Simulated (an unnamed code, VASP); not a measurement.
# Te2Pt in two plane-wave programs

Wanted: the spread between two codes on one cell, functional and k mesh.

Main program and level: unnamed code; plane waves, with VASP 6.6.1 beside it; single point at PBEsol.

**1. Starting point**

The structure is trigonal, space group P-3m1 (No. 164). The conventional cell has a = 4.026 Å, b = 4.026 Å, c = 5.221 Å, α = 90.00°, β = 90.00°, γ = 120.00°. Nearest to Pt lie 6 Te at 2.68 Å. Nearest to Te lie 3 Pt at 2.68 Å. Farther neighbours and most contacts between anions are not listed.

As a file:

```cif
data_structure
_symmetry_space_group_name_H-M 'P-3m1'
_symmetry_Int_Tables_number 164
_cell_length_a 4.0259
_cell_length_b 4.0259
_cell_length_c 5.2209
_cell_angle_alpha 90.000
_cell_angle_beta 90.000
_cell_angle_gamma 120.000
_cell_volume 73.28
loop_
_atom_site_label
_atom_site_type_symbol
_atom_site_symmetry_multiplicity
_atom_site_Wyckoff_symbol
_atom_site_fract_x
_atom_site_fract_y
_atom_site_fract_z
_atom_site_occupancy
Pt1 Pt 1 a 0.00000 0.00000 0.00000 1
Te1 Te 2 d 0.66667 0.33333 0.74600 1
```

**2. VASP: single point, PBEsol**

A single point gives forces, pressure and levels at one fixed geometry, so differences don't come from the geometry; what else differs is listed under the comparison.

Lines of VASP's logs that name or quote its potential files are left out.

INCAR

```
SYSTEM = Te2Pt
PREC = Accurate
ENCUT = 400
EDIFF = 1E-05
NELM = 100
ISMEAR = 0
SIGMA = 0.05
LREAL = .FALSE.
ALGO = Normal
GGA = PS
NBANDS = 17
LORBIT = 11
LWAVE = .FALSE.
LCHARG = .FALSE.
KPAR = 2
```

POSCAR

```
Te2Pt
1.0
    4.0259000000      0.0000000000      0.0000000000
   -2.0129500000      3.4865316731      0.0000000000
    0.0000000000      0.0000000000      5.2209000000
Pt Te
1 2
Direct
    0.0000000000      0.0000000000      0.0000000000
    0.6666666667      0.3333333333      0.7460000000
    0.3333333333      0.6666666667      0.2540000000
```

KPOINTS

```
Automatic mesh
0
Gamma
6 6 4
0 0 0
```

Potentials, in the order of the species: Pt and Te (PBE family, release 64).

Started as:

```sh
$ mpirun -np 2 vasp_std
```

Numbers of over 12 decimals in the logs are rounded to 6 here.

What it wrote:

```text
[banner, memory and clock lines left out]
running    2 mpi-ranks, on    1 nodes
 distrk:  each k-point on    1 cores,    2 groups
 distr:  one band on    1 cores,    1 groups

 POSCAR found type information on POSCAR PtTe
 POSCAR found :  2 types and       3 ions
|                                                                             |
|               ----> ADVICE to this user running VASP <----                  |
|                                                                             |
|     You enforced a specific xc type in the INCAR file but a different       |
|     [... a line on the potential file left out ...]
|     I HOPE YOU KNOW WHAT YOU ARE DOING!                                     |
|                                                                             |

 LDA part: xc-table for (Slater+PW92), standard interpolation
 POSCAR, INCAR and KPOINTS ok, starting setup
 FFT: planning ... GRIDC
 FFT: planning ... GRID_SOFT
 FFT: planning ... GRID
 WAVECAR not read
 entering main loop
       N       E                     dE             d eps       ncg     rms          rms(c)
DAV:   1     0.849844200823E+02    0.84984E+02   -0.80313E+03   824   0.886E+02
DAV:   2    -0.123412384392E+02   -0.97326E+02   -0.95122E+02  1060   0.178E+02
DAV:   3    -0.156877890476E+02   -0.33466E+01   -0.33268E+01   950   0.346E+01
DAV:   4    -0.157335340041E+02   -0.45745E-01   -0.45736E-01  1073   0.440E+00
DAV:   5    -0.157342850663E+02   -0.75106E-03   -0.75104E-03  1014   0.467E-01    0.140E+01
DAV:   6    -0.153906880553E+02    0.34360E+00   -0.25777E+00   865   0.135E+01    0.885E+00
DAV:   7    -0.152757842272E+02    0.11490E+00   -0.59133E-01   855   0.726E+00    0.383E+00
DAV:   8    -0.152436281847E+02    0.32156E-01   -0.72582E-02   877   0.220E+00    0.942E-01
DAV:   9    -0.152418936221E+02    0.17346E-02   -0.85730E-03   932   0.748E-01    0.384E-01
DAV:  10    -0.152418720189E+02    0.21603E-04   -0.94319E-04   941   0.196E-01    0.748E-02
DAV:  11    -0.152418613481E+02    0.10671E-04   -0.10861E-04   913   0.758E-02    0.609E-02
DAV:  12    -0.152418599043E+02    0.14438E-05   -0.64582E-06   440   0.172E-02
   1 F= -.15241860E+02 E0= -.15241422E+02  d E =-.875753E-03
```

From OUTCAR (step 2):

```text
ion  position               nearest neighbor table
   1  0.000  0.000  0.000-   2 2.68   3 2.68   2 2.68   3 2.68   2 2.68   3 2.68
   2  0.667  0.333  0.746-   1 2.68   1 2.68   1 2.68   3 3.46   3 3.46   3 3.46   3 3.53   3 3.53
                             3 3.53
   3  0.333  0.667  0.254-   1 2.68   1 2.68   1 2.68   2 3.46   2 3.46   2 3.46   2 3.53   2 3.53
                             2 3.53

  LATTYP: Found a hexagonal cell.
 ALAT       =     4.0259000000
 C/A-ratio  =     1.2968280385

 Subroutine GETGRP returns: Found 12 space group operations
 (whereof 12 operations were pure point group operations)

The static configuration has the point symmetry D_3d.

 Found     24 irreducible k-points:

   k-points           NKPTS =     24   k-points in BZ     NKDIM =     24   number of bands    NBANDS=     17

   dimension x,y,z NGX =    28 NGY =   28 NGZ =   36
   dimension x,y,z NGXF=    56 NGYF=   56 NGZF=   72

   ENCUT  =  400.0 eV  29.40 Ry    5.42 a.u.   6.57  6.57  8.51*2*pi/ulx,y,z

   NELECT =      22.0000    total number of electrons

 k-points in reciprocal lattice and weights: Automatic mesh
   0.00000000  0.00000000  0.00000000       0.007
   0.16666667  0.00000000  0.00000000       0.042
   0.33333333  0.00000000  0.00000000       0.042
   0.50000000  0.00000000  0.00000000       0.021
   0.16666667  0.16666667  0.00000000       0.042
   0.33333333  0.16666667  0.00000000       0.083
   0.33333333  0.33333333  0.00000000       0.014
   0.00000000  0.00000000  0.25000000       0.014
   0.16666667  0.00000000  0.25000000       0.042
[...]
0.33333333  0.16666667  0.50000000       0.083
   0.33333333  0.33333333  0.50000000       0.014

 average (electrostatic) potential at core
       1 -66.0651       2 -86.4050       3 -86.4050

 E-fermi :   8.5974

 k-point     1 :       0.0000    0.0000    0.0000
  band No.  band energies     occupation
    ...
      6       4.7143      2.00000
      7       4.7143      2.00000
      8       5.9015      2.00000
      9       8.0752      2.00000
     10       8.0752      2.00000
     11       9.7004      0.00000
     12       9.7004      0.00000
     13      10.0325      0.00000
     14      11.2384      0.00000
     15      12.8151      0.00000
    ...

 k-point     2 :       0.1667    0.0000    0.0000
  band No.  band energies     occupation
    ...
      7       4.5872      2.00000
      8       5.4997      2.00000
      9       6.7579      2.00000
     10       7.3439      2.00000
     11       8.4025      2.00000
     12      10.2165      0.00000
     13      10.2498      0.00000
     14      12.4514      0.00000
     15      13.4536      0.00000
     16      15.0218      0.00000
    ...

 k-point     3 :       0.3333    0.0000    0.0000
  band No.  band energies     occupation
    ...
      7       4.5155      2.00000
      8       5.0401      2.00000
      9       5.9645      2.00000
     10       6.1321      2.00000
     11       6.7542      2.00000
     12       9.4370      0.00000
     13      10.8971      0.00000
     14      12.2002      0.00000
     15      14.2390      0.00000
     16      14.6761      0.00000
    ...

  Total        0.7653165      0.7653165      0.5375454      0.0000000     -0.0000000     -0.0000000
  in kB       16.7320714     16.7320714     11.7523237      0.0000000     -0.0000000     -0.0000000
  external PRESSURE =      15.0721555 kB  Pullay stress =       0.0000000 kB

  energy-cutoff  :      400.00
  volume of cell :       73.28
      direct lattice vectors                 reciprocal lattice vectors
     4.025900000  0.000000000  0.000000000     0.248391664  0.143408994  0.000000000
    -2.012950000  3.486531673  0.000000000     0.000000000  0.286817988  0.000000000
     0.000000000  0.000000000  5.220900000     0.000000000  0.000000000  0.191537857

 POSITION                                       TOTAL-FORCE (eV/Angst)
 -----------------------------------------------------------------------------------
      0.00000      0.00000      0.00000         0.000000      0.000000      0.000000
      2.01295      1.16218      3.89479         0.000000      0.000000     -0.396498
     -0.00000      2.32435      1.32611        -0.000000      0.000000      0.396498
 -----------------------------------------------------------------------------------
    total drift:                                0.000000     -0.000000     -0.000000

  FREE ENERGIE OF THE ION-ELECTRON SYSTEM (eV)
  ---------------------------------------------------
  free  energy   TOTEN  =       -15.2418599043 eV

  energy  without entropy=      -15.2409841515  energy(sigma->0) =      -15.24142203

 total charge
# of ion       s       p       d       tot
------------------------------------------
    1        0.677   0.667   8.102   9.446
    2        1.396   1.864   0.074   3.334
    3        1.396   1.864   0.074   3.334
--------------------------------------------------
tot          3.469   4.396   8.250  16.115

[... 3 further parts left out ...]
```

The k-mesh is coarse for a metal.

The run ends at a pressure of 1.51 GPa, with forces up to 0.40 eV/Å.

**3. The unnamed code: single point, PBEsol**

The unnamed code runs on its default PAW (the set named soft_2) files.

The same cell, functional, mesh and smearing now go to the unnamed code, which takes its cutoff from its data sets.

input.yaml

```yaml
crystal:
  lattice:
    - [4.0259, 0.0, 0.0]
    - [-2.01295, 3.4865316731, 0.0]
    - [0.0, 0.0, 5.2209]
  atoms:
    - { symbol: Pt, position: [0.0, 0.0, 0.0] }
    - { symbol: Te, position: [0.6666666667, 0.3333333333, 0.746] }
    - { symbol: Te, position: [0.3333333333, 0.6666666667, 0.254] }
hamiltonian:
  xc: pbesol
  pseudopotentials: { kind: paw }
kpoints:
  mp_grid: { grid: [6, 6, 4] }
scf:
  occupations: { method: gaussian, width: 0.05 }
  n_extra_bands: 4
output:
  forces: true
  stress: true
  eigenvalues: true
```

Started as:

```sh
$ dft run input.yaml --threads 2 --pin off --max-ram 4608MiB --backend cpu --events-out ev --progress --plain --runs-dir out
```

What it wrote:

```text
scf.n_extra_bands = 4 over 25 filled bands (N_el = 50.0): the run solves 29 bands
Engine: dft, aarch64-unknown-linux-gnu
Pseudopotentials: kind: paw
Pseudopotential: Pt, paw, valence charge 18, recommended cutoff 420 eV (normal), Pt.paw
Pseudopotential: Te, paw, valence charge 16, recommended cutoff 420 eV (normal), Te.paw
Functional definition: PBEsol
  exchange = pbesol_x
  correlation = pbesol_c
Crystal: 3 atoms, lattice volume = 73.283 Å³
Basis set: ecut = 420 eV, 1421 PW (Γ), exchange–correlation on 54×54×72 points (8 copies of the dense FFT grid, shifted against one another)
Bands: 29, of which v1, the nominal top of the filled ones, is band 25 counted from 1 (24 counted from 0)
Symmetry: 12 space group operations
Space group: P-3m1 (ITA 164), of the structure as read, at distance tolerance 4.2e-5 Å
k-points: 24 of 144
Non-local potential: Pt, projectors of the file, l = 0: 3, l = 1: 2, l = 2: 2, l = 3: 1
Non-local potential: Te, projectors of the file, l = 0: 2, l = 1: 2, l = 2: 2, l = 3: 2
PAW form: soft (Blöchl's): semilocal exchange-correlation on the pseudo side does not see the compensation charge
PAW frozen core: Pt, regenerated for the run's functional, and the local potential with it (the file was generated under x = pbe(κ = 0.804, μ = 0.219515), c = pbe(β = 0.066725))
PAW frozen core: Te, regenerated for the run's functional, and the local potential with it (the file was generated under x = pbe(κ = 0.804, μ = 0.219515), c = pbe(β = 0.066725))
PAW one-centre angular grid: Pt, 590 points (default); XC on 64 Gauss nodes
PAW one-centre angular grid: Te, 590 points (default); XC on 64 Gauss nodes
Initial density: superposition of atomic densities (neutral atoms: chi_scale 0, normalization atom), corrected by the library's trained network
Initial wavefunctions: pseudopotential atomic-orbital guess
Functional: x = pbesol(κ = 0.804, μ = 0.123457), c = pbesol(β = 0.046)
SCF iter   1: F=—  HF=-26188.064101 eV  |F-HF|=—  |Δ(HF+E_count)|=         —  Δρ=4.67e-3  dr2=1.66e-2  ethr=1.77e-3  ⟨swp⟩=6.4  Hψ=3004  notcnv=0
preconditioner: auto → LDOS  [insulator: Δε(μ)=0.111 eV  Ē_g=8.311 eV  σ=0.050 eV  W_gap=0.82  n_scr=22 (ndim 8)  ℏωp=20.3 eV  f_vac=0.014  D(μ)=0.68/eV (n_scr^D=2)  ε∞_Penn≈7.0  β→1.0]
SCF iter   2: F=—  HF=-26188.066758 eV  |F-HF|=—  |Δ(HF+E_count)|=   2.66e-3  Δρ=5.19e-3  dr2=2.57e-2  ethr=3.32e-5  ⟨swp⟩=2.0  Hψ=1558  notcnv=0  defer=2
SCF iter   3: F=—  HF=-26188.060141 eV  |F-HF|=—  |Δ(HF+E_count)|=   6.62e-3  Δρ=5.83e-4  dr2=3.01e-4  ethr=3.32e-5  ⟨swp⟩=2.0  Hψ=1355  notcnv=0  defer=2
SCF iter   4: F=—  HF=-26188.060075 eV  |F-HF|=—  |Δ(HF+E_count)|=   6.54e-5  Δρ=1.22e-4  dr2=2.26e-5  ethr=6.03e-7  ⟨swp⟩=3.0  Hψ=1324  notcnv=0  defer=2
SCF iter   5: F=—  HF=-26188.060059 eV  |F-HF|=—  |Δ(HF+E_count)|=   1.63e-5  Δρ=3.66e-5  dr2=1.49e-6  ethr=4.51e-8  ⟨swp⟩=2.0  Hψ=1198  notcnv=0  defer=2
SCF iter   6: F=-26188.060059 eV  HF=-26188.060059 eV  |F-HF|=1.38e-8  |Δ(HF+E_count)|=   3.60e-7  Δρ=6.15e-6  dr2=2.03e-8  ethr=2.00e-10  ⟨swp⟩=4.8  Hψ=3300  notcnv=0
SCF 1 converged in 6 iterations: F = -26188.060059 eV  dr2 = 2.03e-8
  greatest PAW one-centre occupation: 1.000 electrons in one spin orbital (limit 2), on the Pt atom at site 0 (counted from 0), in its partial waves of l = 0
SCF converged after 6 iterations
Free energy (F): -26188.060059 eV
Harris-Foulkes:  -26188.060059 eV  (|F-HF|=1.38e-8)
Internal energy: -26188.059218 eV  (E = F + TS)
E sigma→0 (E₀):  -26188.059638 eV
Entropy (-TS):   -0.000841 eV (-0.280 meV/atom)
Fermi energy:    13.690940 eV
--- Per-component energies (eV) ---
  E_band       = -704.493104
  E_kinetic    = 1003.139145
  E_local      = -4537.229035  (includes V_loc(G=0)·N_el)
  E_nonlocal   = -413.378618
  E_hartree    = 2404.630266
  E_xc         = -509.059585
  E_vxc        = -513.406970  (∫ρ·V_xc dr)
  E_paw        = -18486.533692  (= ΣΔE_a)
  E_vpaw       = -1052.879692  (= ΣTr[D̂ρ^β])
  E_aug_tail   = -0.000153  (compensation charges beyond the density's cutoff)
  E_ewald      = -5650.664158
  E_core_change = 1.036612  (= ΣΔE_core)
  E_smearing   = -0.000841  (= −TS)
  E_closure    = -0.000000  (closes the sum)
  Σ components = -26188.060059   (vs F -26188.060059, Δ=0.00e0)
--- Forces (eV/Å), atoms counted from 1 ---
  atom   1  Pt    -0.00000000     0.00000000     0.00000000
  atom   2  Te    -0.00000000     0.00000000    -0.38482450
  atom   3  Te     0.00000000    -0.00000000     0.38482450
  max |Σ_I F_I| component: 5.55e-17 eV/Å
--- Stress (GPa, compression-positive) ---
        1.704403      -0.000000      -0.000000
       -0.000000       1.704403       0.000000
       -0.000000      -0.000000       1.182239
  P = ⅓ Tr σ = 1.5303 GPa (15.303 kbar)
--- Band table (eV; the first three rows and the last of 24) ---
  k-point 0: bands = [... 21 lower, 10.9834, 13.1640, 13.1640, 14.7904, 14.7904, 15.1241, 16.3326, 17.9195]
  k-point 1: bands = [... 21 lower, 11.0684, 12.8112, 12.8112, 13.7775, 15.3548, 15.3548, 16.8309, 18.8004]
  k-point 2: bands = [... 21 lower, 11.3756, 12.2926, 12.5418, 12.5418, 15.9428, 15.9428, 17.7347, 18.7154]
  k-point 23: bands = [... 21 lower, 9.5758, 10.0829, 10.9448, 10.9448, 16.1275, 16.1275, 19.4911, 20.3773]
```

Elapsed: 1.7 s, on 2 threads of Arm Neoverse V1, shared host; peak memory 0.36 GiB; 3.1 s of CPU time.

The run ends at a pressure of 1.53 GPa, with forces up to 0.38 eV/Å.

**4. Differences**

Known differences besides the potentials themselves: the data sets hold 50 valence electrons in the unnamed code (default PAW (the set named soft_2) files) and 22 in VASP; the cutoff is 420 eV in the unnamed code and 400 eV in VASP; the unnamed code makes its cores anew for this functional, VASP keeps those of its PBE data sets; VASP leaves aspherical gradient terms in its spheres out (LASPH is not set), the unnamed code keeps them. Total energies have different zeros and are not compared.

Both answers:

```csv
quantity,unnamed code,VASP,difference
pressure (GPa),1.53,1.51,+0.02
```

Forces (eV/Å; atoms numbered as in POSCAR):

```csv
atom,"unnamed code x, y, z","VASP x, y, z"
Pt1,"0.000, 0.000, 0.000","0.000, 0.000, 0.000"
Te2,"0.000, 0.000, -0.385","0.000, 0.000, -0.396"
Te3,"0.000, 0.000, 0.385","0.000, 0.000, 0.396"
```

The forces differ by 5.5 meV/Å r.m.s., which is 2.9 % of the r.m.s. force of 0.19 eV/Å (both taken over all components). The unnamed code's pressure holds a Pulay correction of 0.04 GPa; VASP's holds none.

**5. Outcome**

```json
{
  "r.m.s. force difference (single point, PBEsol)": "5.5 meV/Å"
}
```

**Reading.** The r.m.s. force difference is 5.5 meV/Å (single point, PBEsol), within the 12 meV/Å picked in this series as the mark of a large difference. How closely two codes agree says nothing of how well the functional describes the real material.

[Lines on the potential files, build, host, timing and source positions are cut from VASP's logs without a mark.]

[Logs are printed without paths, hosts, clocks, repeated set-up lines and the standing remarks that a program may print on its own settings, such as how far it seeks lower states.]

[Hosts, paths, dates, database ids (printed as entryN), source tags and the programs' standing remarks are cut or masked in the printed files.]
